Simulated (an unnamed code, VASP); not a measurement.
# Cross-check of Sn4Pd between VASP and the unnamed code, part 2 of 3

Wanted: the spread between two codes on one cell, functional and k mesh. The cell is taken from a series of VASP runs on this material, whose earlier steps may have relaxed, scaled or displaced it; both programs get it as it stands.

VASP 6.6.1 and the unnamed code.

So far: The starting structure; VASP: single point, PBE with D3(BJ).

## 3. The unnamed code: single point, PBE with D3(BJ)

Level of this step: the unnamed code beside VASP: Kohn-Sham DFT, plane waves, PBE with D3(BJ) (unnamed code).

The unnamed code runs on its default PAW (the set named soft_2) files.

The same cell, functional, mesh and smearing now go to the unnamed code, which takes its cutoff from its data sets.

Input file input.yaml:

```yaml
crystal:
  lattice:
    - [3.23781762, -5.78584988, 0.0]
    - [3.23781762, 5.78584988, 0.0]
    - [0.0, 0.0, 6.33514118]
  atoms:
    - { symbol: Sn, position: [0.041779275, 0.29799061, 0.830238114] }
    - { symbol: Sn, position: [0.70200939, 0.958220725, 0.169761886] }
    - { symbol: Sn, position: [0.541779275, 0.79799061, 0.669761886] }
    - { symbol: Sn, position: [0.20200939, 0.458220725, 0.330238114] }
    - { symbol: Sn, position: [0.458220725, 0.20200939, 0.669761886] }
    - { symbol: Sn, position: [0.79799061, 0.541779275, 0.330238114] }
    - { symbol: Sn, position: [0.958220725, 0.70200939, 0.830238114] }
    - { symbol: Sn, position: [0.29799061, 0.041779275, 0.169761886] }
    - { symbol: Pd, position: [0.5, 0.5, 0.0] }
    - { symbol: Pd, position: [0.0, 0.0, 0.5] }
hamiltonian:
  xc: pbe
  pseudopotentials: { kind: paw }
  dispersion: d3bj
kpoints:
  mp_grid: { grid: [5, 5, 5] }
scf:
  occupations: { method: tetrahedron }
output:
  forces: true
  stress: true
```

Launch:

```bash
$ dft run input.yaml --threads 4 --pin off --max-ram 9216MiB --backend cpu --events-out ev --progress --plain --runs-dir out
```

Numbers of over 12 decimals in the logs are rounded to 6 here.

The log of the run:

```text
Warning: output.forces, output.stress, relax.cell or npt_langevin: where a Kohn–Sham band that disperses or a degenerate level is filled in part under the method tetrahedron, the forces or the stress that this run publishes need not agree with its energy (scf.occupations.method in the input reference, under Limitations); prefer a smearing scheme for the forces or the stress
band count auto-derived: 90 (N_el = 148.0; filled up to band 74; 89 by the electrons, moments and atoms)
Engine: dft, aarch64-unknown-linux-gnu
Pseudopotentials: kind: paw
Pseudopotential: Sn, paw, valence charge 14, recommended cutoff 420 eV (normal), Sn.paw
Pseudopotential: Pd, paw, valence charge 18, recommended cutoff 420 eV (normal), Pd.paw
Functional definition: PBE
  parameter kappa = 0.804
  parameter beta = 0.066725
  exchange = pbe_x(kappa = kappa, mu = beta*pi^2/3)
  correlation = pbe_c(beta = beta)
Crystal: 10 atoms, lattice volume = 237.359 Å³
Basis set: ecut = 420 eV, 4637 PW (Γ), exchange–correlation on 90×90×90 points (8 copies of the dense FFT grid, shifted against one another)
Bands: 90, of which v1, the nominal top of the filled ones, is band 74 counted from 1 (73 counted from 0)
Symmetry: 8 space group operations
Space group: Ccce (ITA 68), of the structure as read, at distance tolerance 6.2e-5 Å
k-points: 27 of 125
Non-local potential: Sn, projectors of the file, l = 0: 2, l = 1: 2, l = 2: 2, l = 3: 2
Non-local potential: Pd, projectors of the file, l = 0: 2, l = 1: 2, l = 2: 2, l = 3: 1
PAW form: soft (Blöchl's): semilocal exchange-correlation on the pseudo side does not see the compensation charge
PAW one-centre angular grid: Sn, 590 points (default); XC on 64 Gauss nodes
PAW one-centre angular grid: Pd, 590 points (default); XC on 64 Gauss nodes
Initial density: superposition of atomic densities (neutral atoms: chi_scale 0, normalization atom), corrected by the library's trained network
Initial wavefunctions: pseudopotential atomic-orbital guess
Functional: x = pbe(κ = 0.804, μ = 0.219515), c = pbe(β = 0.066725)
SCF iter   1: F=—  HF=-62145.921365 eV  |F-HF|=—  |Δ(HF+E_count)|=         —  Δρ=1.95e-3  dr2=5.53e-3  ethr=1.77e-3  ⟨swp⟩=6.0  Hψ=9206  notcnv=0  defer=40
preconditioner: auto → Kerker (q_TF=auto, 2.522 Å⁻¹)  [metal: no gap  n_scr=70 (ndim 8)  ℏωp=27.7 eV  f_vac=0.000]
SCF iter   2: F=—  HF=-62145.924262 eV  |F-HF|=—  |Δ(HF+E_count)|=   2.90e-3  Δρ=1.16e-3  dr2=2.07e-3  ethr=3.74e-6  ⟨swp⟩=3.9  Hψ=5711  notcnv=0  defer=230
SCF iter   3: F=—  HF=-62145.924846 eV  |F-HF|=—  |Δ(HF+E_count)|=   5.84e-4  Δρ=5.68e-4  dr2=9.32e-4  ethr=1.40e-6  ⟨swp⟩=2.1  Hψ=3100  notcnv=0  defer=230
SCF iter   4: F=—  HF=-62145.924894 eV  |F-HF|=—  |Δ(HF+E_count)|=   4.79e-5  Δρ=1.33e-4  dr2=3.57e-5  ethr=6.30e-7  ⟨swp⟩=2.0  Hψ=4346  notcnv=0  defer=230
SCF iter   5: F=—  HF=-62145.924796 eV  |F-HF|=—  |Δ(HF+E_count)|=   9.77e-5  Δρ=5.68e-5  dr2=6.74e-6  ethr=2.41e-8  ⟨swp⟩=3.0  Hψ=4347  notcnv=0  defer=230
SCF iter   6: F=—  HF=-62145.924799 eV  |F-HF|=—  |Δ(HF+E_count)|=   3.00e-6  Δρ=1.47e-5  dr2=7.31e-7  ethr=4.55e-9  ⟨swp⟩=2.2  Hψ=2898  notcnv=0  defer=230
SCF iter   7: F=-62145.924797 eV  HF=-62145.924797 eV  |F-HF|=7.93e-9  |Δ(HF+E_count)|=   1.73e-6  Δρ=4.28e-6  dr2=6.19e-8  ethr=6.76e-11  ⟨swp⟩=7.0  Hψ=12013  notcnv=0
SCF 1 converged in 7 iterations: F = -62145.924797 eV  dr2 = 6.19e-8
  greatest PAW one-centre occupation: 0.999 electrons in one spin orbital (limit 2), on the Pd atom at site 9 (counted from 0), in its partial waves of l = 0
SCF converged after 7 iterations
Stability not checked: this state was not tested for a lower state beside it, because cold or Methfessel-Paxton smearing, or corrected tetrahedra, fill the levels in a way that the test cannot read (fill_not_monotonic; see scf.lower_state_search)
Free energy (F): -62145.924797 eV
Harris-Foulkes:  -62145.924797 eV  (|F-HF|=7.93e-9)
Internal energy: -62145.923931 eV  (E = F + TS)
E sigma→0 (E₀):  -62145.924797 eV
Entropy (-TS):   -0.000866 eV (-0.087 meV/atom)
Fermi energy:    12.547573 eV
--- Per-component energies (eV) ---
  E_band       = -1029.481143
  E_kinetic    = 2526.249043
  E_local      = -11894.412949  (includes V_loc(G=0)·N_el)
  E_nonlocal   = 174.272643
  E_hartree    = 6432.001296
  E_xc         = -3401.688609
  E_vxc        = -1196.947442  (∫ρ·V_xc dr)
  E_paw        = -40592.007500  (= ΣΔE_a)
  E_vpaw       = -3502.650621  (= ΣTr[D̂ρ^β])
  E_aug_tail   = 0.000419  (compensation charges beyond the density's cutoff)
  E_ewald      = -15385.967281
  E_disp       = -4.370993  (pairwise vdW)
  E_smearing   = -0.000866  (= −TS)
  E_closure    = 0.000000  (closes the sum)
  Σ components = -62145.924797   (vs F -62145.924797, Δ=0.00e0)
--- Forces (eV/Å), atoms counted from 1 ---
  atom   1  Sn    -0.00178827    -0.03907964     0.00774732
  atom   2  Sn     0.00178827    -0.03907964    -0.00774732
  atom   3  Sn    -0.00178827    -0.03907964    -0.00774732
  atom   4  Sn     0.00178827    -0.03907964     0.00774732
  atom   5  Sn     0.00178827     0.03907964    -0.00774732
  atom   6  Sn    -0.00178827     0.03907964     0.00774732
  atom   7  Sn     0.00178827     0.03907964     0.00774732
  atom   8  Sn    -0.00178827     0.03907964    -0.00774732
  atom   9  Pd    -0.00000000    -0.00000000     0.00000000
  atom  10  Pd     0.00000000     0.00000000    -0.00000000
  max |Σ_I F_I| component: 4.34e-18 eV/Å
--- Stress (GPa, compression-positive) ---
       -0.253954      -0.000000       0.000000
       -0.000000       0.086397      -0.000000
        0.000000      -0.000000       0.280125
  P = ⅓ Tr σ = 0.0375 GPa (0.375 kbar)
--- Band table (eV; the first three rows and the last of 27) ---
  k-point 0: bands = [... 70 lower, 10.5407, 10.7475, 11.7227, 12.1436, 12.3654, 12.4548, 12.5355, 12.8729, ... 12 higher]
  k-point 1: bands = [... 70 lower, 10.2359, 10.2697, 11.0847, 12.5759, 13.0369, 13.2320, 13.2393, 14.1086, ... 12 higher]
  k-point 2: bands = [... 70 lower, 10.0860, 10.1261, 10.8691, 12.5865, 14.2450, 14.4838, 14.8724, 15.3819, ... 12 higher]
  k-point 26: bands = [... 70 lower, 11.6867, 12.1005, 12.1668, 12.2335, 12.6761, 13.1195, 13.2755, 14.0080, ... 12 higher]
```

It took 9.6 s on 4 threads of Arm Neoverse V1, shared host; peak memory 1 GiB.

Reading the cycles: dr2 is the Hartree energy of the density residual (eV), the measure of convergence; HF is the Harris–Foulkes estimate of the energy, which meets the free energy F at convergence.

The run ends at a pressure of 0.04 GPa, with forces up to 0.040 eV/Å.

## 4. Comparison

Known differences besides the potentials themselves: the data sets hold 148 valence electrons in the unnamed code (default PAW (the set named soft_2) files) and 132 in VASP; the cutoff is 420 eV in the unnamed code and 400 eV in VASP. Total energies have different zeros and are not compared.

Compared:

```
                                        quantity  unnamed  VASP  difference
                                  pressure (GPa)    0.04  -0.09       +0.12
pressure without the unnamed code's Pulay correction (GPa)   -0.01  -0.09       +0.07
```

Forces (eV/Å; atoms numbered as in POSCAR):

```
atom         unnamed x, y, z            VASP x, y, z
 Sn1   -0.002, -0.039, 0.008   -0.003, -0.038, 0.013
 Sn2   0.002, -0.039, -0.008   0.003, -0.038, -0.013
 Sn3  -0.002, -0.039, -0.008  -0.003, -0.038, -0.013
 Sn4    0.002, -0.039, 0.008    0.003, -0.038, 0.013
 Sn5    0.002, 0.039, -0.008    0.003, 0.038, -0.013
 Sn6    -0.002, 0.039, 0.008    -0.003, 0.038, 0.013
 Sn7     0.002, 0.039, 0.008     0.003, 0.038, 0.013
 Sn8   -0.002, 0.039, -0.008   -0.003, 0.038, -0.013
 Pd9     0.000, 0.000, 0.000     0.000, 0.000, 0.000
Pd10     0.000, 0.000, 0.000     0.000, 0.000, 0.000
```

The forces differ by 3.1 meV/Å r.m.s., which is 14.7 % of the r.m.s. force of 0.02 eV/Å (both taken over all components). The unnamed code's pressure holds a Pulay correction of 0.05 GPa; VASP's holds none.

## 5. VASP: band structure, PBE with D3(BJ), spin-orbit coupling

A single point gives forces, pressure and levels at one fixed geometry, so differences don't come from the geometry; what else differs is listed under the comparison.

Input file INCAR:

```
SYSTEM = Sn4Pd
PREC = Accurate
ENCUT = 400
EDIFF = 1E-06
NELM = 100
ISMEAR = 1
SIGMA = 0.2
LREAL = .FALSE.
ALGO = Normal
GGA = PE
IVDW = 12
LNONCOLLINEAR = .TRUE.
MAGMOM = 0 0 0 0 0 0 0 0 0 0 0 0 0 0 0 0 0 0 0 0 0 0 0 0 0 0 0 0 0 0
NBANDS = 162
GGA_COMPAT = .FALSE.
LASPH = .TRUE.
LSORBIT = .TRUE.
LMAXMIX = 4
LORBIT = 11
LWAVE = .FALSE.
LCHARG = .FALSE.
KPAR = 2
NCORE = 4
```

Input file POSCAR:

```
Sn4Pd
1.0
    3.2378176200     -5.7858498800      0.0000000000
    3.2378176200      5.7858498800      0.0000000000
    0.0000000000      0.0000000000      6.3351411800
Sn Pd
8 2
Direct
    0.0417792750      0.2979906100      0.8302381140
    0.7020093900      0.9582207250      0.1697618860
    0.5417792750      0.7979906100      0.6697618860
    0.2020093900      0.4582207250      0.3302381140
    0.4582207250      0.2020093900      0.6697618860
    0.7979906100      0.5417792750      0.3302381140
    0.9582207250      0.7020093900      0.8302381140
    0.2979906100      0.0417792750      0.1697618860
    0.5000000000      0.5000000000      0.0000000000
    0.0000000000      0.0000000000      0.5000000000
```

Input file KPOINTS:

```
Automatic mesh
0
Gamma
3 3 3
0 0 0
```

Input file KPOINTS_OPT:

```
Line mode
12
Line-mode
Reciprocal
  0.00000000   0.00000000   0.00000000 GAMMA
  0.32829075   0.32829075   0.00000000 X

  0.32829075   0.32829075   0.00000000 X
  0.00000000   0.50000000   0.00000000 S

  0.00000000   0.50000000   0.00000000 S
  0.00000000   0.50000000   0.50000000 R

  0.00000000   0.50000000   0.50000000 R
  0.32829075   0.32829075   0.50000000 A

  0.32829075   0.32829075   0.50000000 A
  0.00000000   0.00000000   0.50000000 Z

  0.00000000   0.00000000   0.50000000 Z
  0.00000000   0.00000000   0.00000000 GAMMA

  0.00000000   0.00000000   0.00000000 GAMMA
 -0.50000000   0.50000000   0.00000000 Y

 -0.50000000   0.50000000   0.00000000 Y
 -0.32829075   0.67170925   0.00000000 X1

 -0.32829075   0.67170925   0.00000000 X1
 -0.32829075   0.67170925   0.50000000 A1

 -0.32829075   0.67170925   0.50000000 A1
 -0.50000000   0.50000000   0.50000000 T

 -0.50000000   0.50000000   0.50000000 T
 -0.50000000   0.50000000   0.00000000 Y

  0.00000000   0.00000000   0.50000000 Z
 -0.50000000   0.50000000   0.50000000 T
```

Potentials, in the order of the species: Sn_d and Pd (PBE family, release 64).

Launch:

```bash
$ mpirun -np 8 vasp_ncl
```

The log of the run:

```text
[banner, memory and clock lines left out]
running    8 mpi-ranks, on    1 nodes
[...]
LDA part: xc-table for (Slater+PW92), standard interpolation
 POSCAR, INCAR and KPOINTS ok, starting setup
[...]
entering main loop
       N       E                     dE             d eps       ncg     rms          rms(c)
DAV:   1     0.176640841067E+04    0.17664E+04   -0.48074E+04  2640   0.226E+03
DAV:   2     0.312193741698E+03   -0.14542E+04   -0.14167E+04  2592   0.666E+02
DAV:   3    -0.118944608886E+02   -0.32409E+03   -0.30724E+03  2668   0.248E+02
DAV:   4    -0.431848574225E+02   -0.31290E+02   -0.29714E+02  2984   0.806E+01
[...]
DAV:  13    -0.438772522186E+02   -0.15688E-05   -0.61064E-06  3000   0.123E-02    0.731E-03
DAV:  14    -0.438772512159E+02    0.10027E-05   -0.19400E-06  2160   0.916E-03    0.339E-03
DAV:  15    -0.438772507530E+02    0.46286E-06   -0.65199E-07  1648   0.445E-03
   1 F= -.48246939E+02 E0= -.48245418E+02  d E =-.456401E-02  mag=    -0.0000     0.0000     0.0000
 Start KPOINTS_OPT (optional k-point list driver)
k-point batch [1-8\144]
       N       E                     dE             ncg
DAV:   1     0.846319974973E+04    0.46607E+04     2648
DAV:   2    -0.340132634168E+04   -0.11865E+05     2592
DAV:   3    -0.601708011753E+04   -0.26158E+04     2700
DAV:   4    -0.624981889208E+04   -0.23274E+03     2928
[...]
DAV:   8    -0.625862351155E+04   -0.16276E-03     3984
DAV:   9    -0.625862351433E+04   -0.27869E-05     2776
DAV:  10    -0.625862351448E+04   -0.14695E-06     1792
[...]
k-point batch [137-144\144]
       N       E                     dE             ncg
DAV:   1     0.834578485927E+04   -0.92959E+04     2608
DAV:   2    -0.338451785484E+04   -0.11730E+05     2592
DAV:   3    -0.595347859715E+04   -0.25690E+04     2720
DAV:   4    -0.619817417616E+04   -0.24470E+03     2920
[...]
DAV:   8    -0.620830221213E+04   -0.16992E-03     3912
DAV:   9    -0.620830221548E+04   -0.33581E-05     2904
DAV:  10    -0.620830221563E+04   -0.14093E-06     1784
```

(Part 2 of 3 ends here.)

[Lines on the potential files, build, host, timing and source positions are cut from VASP's logs without a mark.]

[Logs are printed without paths, hosts, clocks, repeated set-up lines and the standing remarks that a program may print on its own settings, such as how far it seeks lower states.]

[Hosts, paths, dates, database ids (printed as entryN), source tags and the programs' standing remarks are cut or masked in the printed files.]
